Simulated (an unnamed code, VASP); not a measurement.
# Cross-check of Si (amorphous Si) between VASP and the unnamed code

Aim: how closely do two programs agree when they are given the same cell, functional and k mesh? The cell is taken from a series of runs on this material, whose earlier steps may have relaxed, scaled, displaced or heated it; both programs get it as it stands.

Calculated with the unnamed code; plane waves, with VASP 6.6.1 beside it; PBE.

### Step 1. The structure

The cell holds 132 atoms: 132 Si. Its edges and angles: a = 13.966 Å, b = 13.966 Å, c = 13.966 Å, α = 90.0°, β = 90.0°, γ = 90.0°. As first built, before any earlier steps moved the atoms or strained the cell (in the runner's words): 132 atoms (132 Si) placed at random at 2.26 g/cm^3, melted at 2500 K for 20 ps at fixed volume with the modified Tersoff potential (Kumagai, Izumi, Hara and Sakai, Comput. Mater. Sci. 39, 457 (2007)). Quenched from 2500 K to 300 K at 20 K/ps and fixed volume, held 5 ps. The density is a measured one.

### Step 2. The unnamed code: single point, PBE

The unnamed code runs on its default PAW (the set named soft_2) files.

With cell and atoms fixed, the geometry can't cause a difference; cores, projectors, grids and the points listed under the comparison can.

File input.yaml:

```yaml
crystal:
  lattice:
    - [13.9657, 0.0, 0.0]
    - [0.0, 13.9657, 0.0]
    - [0.0, 0.0, 13.9657]
  atoms:
    - { symbol: Si, position: [0.10027, 0.18563, 0.34602] }
    - { symbol: Si, position: [0.10183, 0.00131, 0.80799] }
    - { symbol: Si, position: [0.18934, 0.13949, 0.12572] }
    - { symbol: Si, position: [0.22392, 0.30982, 0.13403] }
    - { symbol: Si, position: [0.63759, 0.77422, 0.16738] }
    - { symbol: Si, position: [0.70201, 0.07499, 0.07649] }
    - { symbol: Si, position: [0.79285, 0.83523, 0.208] }
    - { symbol: Si, position: [0.71664, 0.80622, 0.77277] }
    - { symbol: Si, position: [0.90517, 0.71504, 0.90413] }
    - { symbol: Si, position: [0.84672, 0.15491, 0.67917] }
    - { symbol: Si, position: [0.70536, 0.08808, 0.90211] }
    - { symbol: Si, position: [0.2578, 0.14578, 0.59168] }
    - { symbol: Si, position: [0.3517, 0.61308, 0.59642] }
    - { symbol: Si, position: [0.97591, 0.47501, 0.83446] }
    - { symbol: Si, position: [0.60333, 0.50805, 0.13682] }
    - { symbol: Si, position: [0.9836, 0.99255, 0.50279] }
    - { symbol: Si, position: [0.24551, 0.15188, 0.93453] }
    - { symbol: Si, position: [0.4449, 0.19723, 0.40643] }
    - { symbol: Si, position: [0.37652, 0.89543, 0.60937] }
    - { symbol: Si, position: [0.02977, 0.84031, 0.20432] }
    - { symbol: Si, position: [0.26606, 0.31321, 0.56694] }
    - { symbol: Si, position: [0.92016, 0.71641, 0.54814] }
    - { symbol: Si, position: [0.05936, 0.74881, 0.84086] }
    - { symbol: Si, position: [0.95944, 0.11263, 0.04186] }
    - { symbol: Si, position: [0.1647, 0.793, 0.95782] }
    - { symbol: Si, position: [0.8427, 0.9948, 0.10433] }
    - { symbol: Si, position: [0.99706, 0.2594, 0.48756] }
    - { symbol: Si, position: [0.22905, 0.64877, 0.01989] }
    - { symbol: Si, position: [0.44811, 0.92894, 0.45151] }
    - { symbol: Si, position: [0.96428, 0.86185, 0.61484] }
[... 96 atom lines left out ...]
    - { symbol: Si, position: [0.23578, 0.53527, 0.70118] }
    - { symbol: Si, position: [0.51317, 0.86394, 0.22531] }
    - { symbol: Si, position: [0.08858, 0.39281, 0.07175] }
    - { symbol: Si, position: [0.63748, 0.01561, 0.76756] }
    - { symbol: Si, position: [0.85621, 0.13524, 0.84292] }
    - { symbol: Si, position: [0.26984, 0.36982, 0.72658] }
kpoints:
  mp_grid: { grid: [1, 1, 1] }
hamiltonian:
  xc: pbe
scf:
  occupations: { method: gaussian, width: 0.025 }
output:
  forces: true
  stress: true
  populations: intrinsic
  dos:
    method: { smearing: { sigma: 0.15 } }
    de: 0.1
    projected: { site_lists: { Si: [Si] } }
  eigenvalues: true
```

Launch:

```sh
$ dft run input.yaml --threads 4 --pin off --max-ram 8192MiB --backend cpu --events-out ev --progress --plain --runs-dir out
```

Numbers of over 12 decimals in the logs are rounded to 6 here.

Log:

```text
Engine: dft, x86_64-unknown-linux-gnu
Pseudopotentials: kind: paw
Pseudopotential: Si, paw, valence charge 4, recommended cutoff 420 eV (normal), Si.paw
Functional definition: PBE
  parameter kappa = 0.804
  parameter beta = 0.066725
  exchange = pbe_x(kappa = kappa, mu = beta*pi^2/3)
  correlation = pbe_c(beta = beta)
Crystal: 132 atoms, lattice volume = 2723.881 Å³
Basis set: ecut = 420 eV, 52971 PW (Γ), exchange–correlation on 192×192×192 points (8 copies of the dense FFT grid, shifted against one another)
Bands: 396, of which v1, the nominal top of the filled ones, is band 264 counted from 1 (263 counted from 0)
Symmetry: 1 space group operations
Space group: P1 (ITA 1), of the structure as read, at distance tolerance 1.4e-4 Å
k-points: 1
Non-local potential: Si, projectors of the file, l = 0: 2, l = 1: 2, l = 2: 2
PAW form: soft (Blöchl's): semilocal exchange-correlation on the pseudo side does not see the compensation charge
PAW one-centre angular grid: Si, 110 points (default); XC on 64 Gauss nodes
Initial density: superposition of atomic densities (neutral atoms: chi_scale 0, normalization atom), corrected by the library's trained network
Initial wavefunctions: pseudopotential atomic-orbital guess
Functional: x = pbe(κ = 0.804, μ = 0.219515), c = pbe(β = 0.066725)
SCF iter   1: F=—  HF=-83892.936870 eV  |F-HF|=—  |Δ(HF+E_count)|=         —  Δρ=3.51e-3  dr2=1.17e0  ethr=1.77e-3  ⟨swp⟩=6.0  Hψ=1840  notcnv=0  defer=62
preconditioner: auto → Resta (q_TF=auto, 2.076 Å⁻¹)  ε∞=5.7  [insulator: Δε(μ)=0.109 eV  Ē_g=7.518 eV  σ=0.025 eV  W_gap=1.00  n_scr=436 (ndim 8)  ℏωp=16.3 eV  f_vac=0.001  D(μ)=0.76/eV (n_scr^D=0)  ε∞_Penn≈5.7]
SCF iter   2: F=—  HF=-83892.811321 eV  |F-HF|=—  |Δ(HF+E_count)|=   1.26e-1  Δρ=1.87e-3  dr2=2.16e-1  ethr=2.21e-4  ⟨swp⟩=2.0  Hψ=457  notcnv=0  defer=100
SCF iter   3: F=—  HF=-83892.786554 eV  |F-HF|=—  |Δ(HF+E_count)|=   2.48e-2  Δρ=3.93e-4  dr2=8.95e-3  ethr=4.09e-5  ⟨swp⟩=2.0  Hψ=417  notcnv=0  defer=121
SCF iter   4: F=—  HF=-83892.788533 eV  |F-HF|=—  |Δ(HF+E_count)|=   1.98e-3  Δρ=1.44e-4  dr2=2.02e-3  ethr=1.70e-6  ⟨swp⟩=3.0  Hψ=613  notcnv=0  defer=121
SCF iter   5: F=—  HF=-83892.789031 eV  |F-HF|=—  |Δ(HF+E_count)|=   4.97e-4  Δρ=4.83e-5  dr2=2.33e-4  ethr=3.82e-7  ⟨swp⟩=3.0  Hψ=494  notcnv=0  defer=121
SCF iter   6: F=—  HF=-83892.789139 eV  |F-HF|=—  |Δ(HF+E_count)|=   1.08e-4  Δρ=1.74e-5  dr2=3.68e-5  ethr=4.42e-8  ⟨swp⟩=2.0  Hψ=420  notcnv=0  defer=121
SCF iter   7: F=—  HF=-83892.789727 eV  |F-HF|=—  |Δ(HF+E_count)|=   5.88e-4  Δρ=1.07e-5  dr2=1.81e-5  ethr=6.96e-9  ⟨swp⟩=2.0  Hψ=574  notcnv=0  defer=121
SCF iter   8: F=—  HF=-83892.789729 eV  |F-HF|=—  |Δ(HF+E_count)|=   1.99e-6  Δρ=3.00e-6  dr2=9.24e-7  ethr=3.42e-9  ⟨swp⟩=2.0  Hψ=302  notcnv=0  defer=121
SCF iter   9: F=—  HF=-83892.789730 eV  |F-HF|=—  |Δ(HF+E_count)|=   6.50e-7  Δρ=1.13e-6  dr2=1.62e-7  ethr=1.75e-10  ⟨swp⟩=2.0  Hψ=421  notcnv=0  defer=121
SCF iter  10: F=-83892.789730 eV  HF=-83892.789730 eV  |F-HF|=6.11e-10  |Δ(HF+E_count)|=   8.40e-8  Δρ=4.05e-7  dr2=1.97e-8  ethr=1.89e-11  ⟨swp⟩=17.0  Hψ=2382  notcnv=0
SCF 1 converged in 10 iterations: F = -83892.789730 eV  dr2 = 1.97e-8
  greatest PAW one-centre occupation: 0.665 electrons in one spin orbital (limit 2), on the Si atom at site 45 (counted from 0), in its partial waves of l = 0
SCF converged after 10 iterations
Free energy (F): -83892.789730 eV
Harris-Foulkes:  -83892.789730 eV  (|F-HF|=6.11e-10)
Internal energy: -83892.786706 eV  (E = F + TS)
E sigma→0 (E₀):  -83892.788218 eV
Entropy (-TS):   -0.003024 eV (-0.023 meV/atom)
Fermi energy:    6.226369 eV
--- Per-component energies (eV) ---
  E_band       = 498.890125
  E_kinetic    = 5263.076087
  E_local      = -4535.396765  (includes V_loc(G=0)·N_el)
  E_nonlocal   = 3405.328518
  E_hartree    = 1405.072873
  E_xc         = -7258.362569
  E_vxc        = -6134.447731  (∫ρ·V_xc dr)
  E_paw        = -67668.491617  (= ΣΔE_a)
  E_vpaw       = -309.816037  (= ΣTr[D̂ρ^β])
  E_aug_tail   = 0.000833  (compensation charges beyond the density's cutoff)
  E_ewald      = -14504.014066
  E_smearing   = -0.003024  (= −TS)
  E_closure    = 0.000000  (closes the sum)
  Σ components = -83892.789730   (vs F -83892.789730, Δ=0.00e0)
--- Forces (eV/Å), atoms counted from 1 ---
  atom   1  Si     0.46903248    -0.09980138     0.54348323
  atom   2  Si     0.48886902    -0.19616448    -0.46090508
  atom   3  Si    -0.34544670     0.79595472    -0.00419649
  atom   4  Si     0.32946433    -0.26651915     0.18463349
  atom   5  Si     0.60803683    -0.38974109     0.11314902
  atom   6  Si    -0.91013641     0.25883746     0.63252646
  atom   7  Si    -0.58976369    -0.17219897     0.22826999
  atom   8  Si    -0.06696079     0.87726988     0.22652306
  atom   9  Si    -0.11641258    -0.15592127     0.64656822
  atom  10  Si    -0.22472048    -0.08738767    -0.59390106
[...]
atom  99  Si    -2.20358641     0.07714504     0.09959058
  atom 100  Si     0.65928392    -0.57885025    -0.94894746
  atom 101  Si     0.28238259    -0.16790032     0.42805446
  atom 102  Si    -0.02949326    -0.41506494     0.50216646
  atom 103  Si     0.17494840     0.22142677     0.53925839
  atom 104  Si     0.27173435     0.13800832    -0.28915125
  atom 105  Si    -0.45698399    -0.23255756     1.09019007
  atom 106  Si     0.75114075     0.48818716    -0.57011904
  atom 107  Si     0.33638692     0.58240463    -1.28546545
  atom 108  Si     0.46139646    -0.80317234    -0.33259181
  atom 109  Si     0.46852882     0.70375068     0.65775445
  atom 110  Si     0.03252119     0.67205612     0.42207347
  atom 111  Si    -0.18341814    -0.30510438    -0.10389570
  atom 112  Si    -0.25215574     0.90596858     0.18321237
[...]
atom 125  Si    -0.23733853     0.07259356     0.10600106
  atom 126  Si     0.17995584    -0.24131034    -0.52933791
  atom 127  Si    -0.71370989     0.10827946    -0.11614992
  atom 128  Si    -0.09153682     0.30208577     0.34061850
  atom 129  Si     0.63250318     0.30635858    -0.37201298
  atom 130  Si    -0.48369433    -0.18539990    -0.72366513
  atom 131  Si     0.09149313    -0.41765339     0.38906625
  atom 132  Si     0.55044448     0.16038368     0.64274770
  max |Σ_I F_I| component: 2.07e-5 eV/Å
--- Stress (GPa, compression-positive) ---
       -0.356019       0.618773       0.083311
        0.618773      -0.313317       0.894137
        0.083311       0.894137      -0.671109
  P = ⅓ Tr σ = -0.4468 GPa (-4.468 kbar)
--- Band table (eV) ---
  k-point 0: bands = [... 260 lower, 5.9466, 6.0056, 6.0898, 6.1890, 6.2637, 6.3019, 6.3627, 6.4067, ... 128 higher]
--- intrinsic populations: 132 sites ---
  site symbol       q [e]
     0     Si      4.0106
     1     Si      4.0134
     2     Si      3.9731
     3     Si      3.9965
     4     Si      4.0056
     5     Si      4.0152
     6     Si      4.0951
     7     Si      3.9736
     8     Si      3.9168
     9     Si      3.9965
    10     Si      3.9973
    11     Si      4.0077
    12     Si      4.0057
    13     Si      3.9789
    14     Si      3.9848
    15     Si      4.0131
    16     Si      3.9615
    17     Si      4.0347
    18     Si      4.0094
    19     Si      4.0018
    20     Si      4.0133
    21     Si      3.9966
    22     Si      3.9854
    23     Si      3.9619
[...]
124     Si      4.0161
   125     Si      4.0037
   126     Si      4.0356
   127     Si      4.0196
   128     Si      4.0021
   129     Si      4.0287
   130     Si      3.9757
   131     Si      4.0029
  spilling = 0.000000 (of n_electrons = 528.000000)
```

Elapsed: 35 s, on 4 threads of Intel Xeon Platinum 8488C (Sapphire Rapids), shared host; peak memory 3.2 GiB.

The column dr2 measures how far the density is from self-consistency, as an energy; F and HF (Harris–Foulkes) agree once it is small.

### Step 3. VASP: single point, PBE

The same cell, functional, mesh and smearing now go to VASP, with its own data sets.

Lines of VASP's logs that name or quote its potential files are left out.

File INCAR:

```
SYSTEM = Si
PREC = Accurate
ENCUT = 500
EDIFF = 1E-06
NELM = 120
ISMEAR = 0
SIGMA = 0.025
LREAL = Auto
ALGO = Normal
GGA = PE
NBANDS = 356
LORBIT = 11
LWAVE = .FALSE.
LCHARG = .FALSE.
ISIF = 2
LASPH = .TRUE.
GGA_COMPAT = .FALSE.
```

File POSCAR:

```
Si
1.0
   13.9657000000      0.0000000000      0.0000000000
    0.0000000000     13.9657000000      0.0000000000
    0.0000000000      0.0000000000     13.9657000000
Si
132
Direct
    0.1002700000      0.1856300000      0.3460200000
    0.1018300000      0.0013100000      0.8079900000
    0.1893400000      0.1394900000      0.1257200000
    0.2239200000      0.3098200000      0.1340300000
    0.6375900000      0.7742200000      0.1673800000
    0.7020100000      0.0749900000      0.0764900000
    0.7928500000      0.8352300000      0.2080000000
    0.7166400000      0.8062200000      0.7727700000
    0.9051700000      0.7150400000      0.9041300000
    0.8467200000      0.1549100000      0.6791700000
    0.7053600000      0.0880800000      0.9021100000
    0.2578000000      0.1457800000      0.5916800000
    0.3517000000      0.6130800000      0.5964200000
    0.9759100000      0.4750100000      0.8344600000
    0.6033300000      0.5080500000      0.1368200000
    0.9836000000      0.9925500000      0.5027900000
    0.2455100000      0.1518800000      0.9345300000
    0.4449000000      0.1972300000      0.4064300000
    0.3765200000      0.8954300000      0.6093700000
    0.0297700000      0.8403100000      0.2043200000
    0.2660600000      0.3132100000      0.5669400000
    0.9201600000      0.7164100000      0.5481400000
    0.0593600000      0.7488100000      0.8408600000
    0.9594400000      0.1126300000      0.0418600000
    0.1647000000      0.7930000000      0.9578200000
    0.8427000000      0.9948000000      0.1043300000
    0.9970600000      0.2594000000      0.4875600000
    0.2290500000      0.6487700000      0.0198900000
    0.4481100000      0.9289400000      0.4515100000
    0.9642800000      0.8618500000      0.6148400000
[... 96 atom lines left out ...]
    0.2357800000      0.5352700000      0.7011800000
    0.5131700000      0.8639400000      0.2253100000
    0.0885800000      0.3928100000      0.0717500000
    0.6374800000      0.0156100000      0.7675600000
    0.8562100000      0.1352400000      0.8429200000
    0.2698400000      0.3698200000      0.7265800000
```

File KPOINTS:

```
Automatic mesh
0
Gamma
1 1 1
0 0 0
```

PAW data sets: Si (PBE family, release 64).

Launch:

```sh
$ export OMP_NUM_THREADS=3
$ mpirun -np 1 vasp_gam
```

Log:

```text
[banner, memory and clock lines left out]
running    1 mpi-ranks, on    1 nodes
[...]
Offloading initialized ...    1 GPUs detected
[...]
LDA part: xc-table for (Slater+PW92), standard interpolation
 POSCAR, INCAR and KPOINTS ok, starting setup
[...]
entering main loop
       N       E                     dE             d eps       ncg     rms          rms(c)
DAV:   1     0.251871013047E+04    0.25187E+04   -0.22380E+05   712   0.127E+03
DAV:   2    -0.375142226955E+03   -0.28939E+04   -0.27151E+04   900   0.211E+02
DAV:   3    -0.684286893704E+03   -0.30914E+03   -0.30015E+03   888   0.608E+01
DAV:   4    -0.694642575358E+03   -0.10356E+02   -0.10221E+02   872   0.130E+01
[...]
DAV:  18    -0.681887895876E+03   -0.23425E-05   -0.20126E-06   608   0.208E-03    0.326E-03
DAV:  19    -0.681887897351E+03   -0.14747E-05   -0.61854E-07   472   0.113E-03    0.146E-03
DAV:  20    -0.681887897332E+03    0.18810E-07   -0.23389E-07   440   0.690E-04
   1 F= -.68188790E+03 E0= -.68188640E+03  d E =-.299903E-02
```

From OUTCAR (step 3):

```text
  FREE ENERGIE OF THE ION-ELECTRON SYSTEM (eV)
  ---------------------------------------------------
  free  energy   TOTEN  =      -681.8878973323 eV

  energy  without entropy=     -681.8848983069  energy(sigma->0) =     -681.88639782
```

The run ends at a pressure of -0.52 GPa, with forces up to 2.2 eV/Å.

### Step 4. Side by side

Known differences besides the potentials themselves: the cutoff is 420 eV in the unnamed code and 500 eV in VASP (PREC = Accurate, projectors in real space). Total energies have different zeros and are not compared.

Compared:

```tsv
quantity	unnamed code	VASP	difference
pressure (GPa)	-0.45	-0.52	+0.07
gap on the k mesh (eV)	0.075	0.075	0.000
```

Forces on 10 of the 132 atoms, those with the largest forces and the largest differences (eV/Å; atoms numbered as in POSCAR):

```tsv
atom	unnamed code x, y, z	VASP x, y, z
Si15	-1.294, -0.219, -1.046	-1.293, -0.216, -1.047
Si25	1.145, 0.181, 1.005	1.142, 0.181, 1.007
Si32	-0.491, 0.044, 0.228	-0.491, 0.034, 0.224
Si42	-0.917, 0.424, -0.946	-0.916, 0.426, -0.942
Si49	-0.568, 1.686, -0.172	-0.570, 1.683, -0.170
Si65	-0.017, -1.761, -0.683	-0.018, -1.761, -0.682
Si92	0.285, -0.080, 0.647	0.290, -0.080, 0.638
Si99	-2.204, 0.077, 0.100	-2.201, 0.078, 0.098
Si107	0.336, 0.582, -1.285	0.339, 0.581, -1.284
Si122	0.866, -0.804, 0.050	0.864, -0.795, 0.050
```

The forces differ by 2.8 meV/Å r.m.s., which is 0.6 % of the r.m.s. force of 0.478 eV/Å (both taken over all components). A gap on the mesh is an upper bound, since the band edges may lie between its points.

### Step 5. Summary of results

```yaml
r_m_s_force_difference_single_point_pbe: 0.59 % of the r.m.s. force
```

**Reading.** The r.m.s. force difference is 0.59 % of the r.m.s. force (single point, PBE), within the 3 % picked in this series as the mark of a large difference. How closely two codes agree says nothing of how well the functional describes the real material.

[Lines on the potential files, build, host, timing and source positions are cut from VASP's logs without a mark.]

[Logs are printed without paths, hosts, clocks, repeated set-up lines and the standing remarks that a program may print on its own settings, such as how far it seeks lower states.]

[Hosts, paths, dates, database ids (printed as entryN), source tags and the programs' standing remarks are cut or masked in the printed files.]

[VASP runs that did not converge can be left out without a line of their own.]
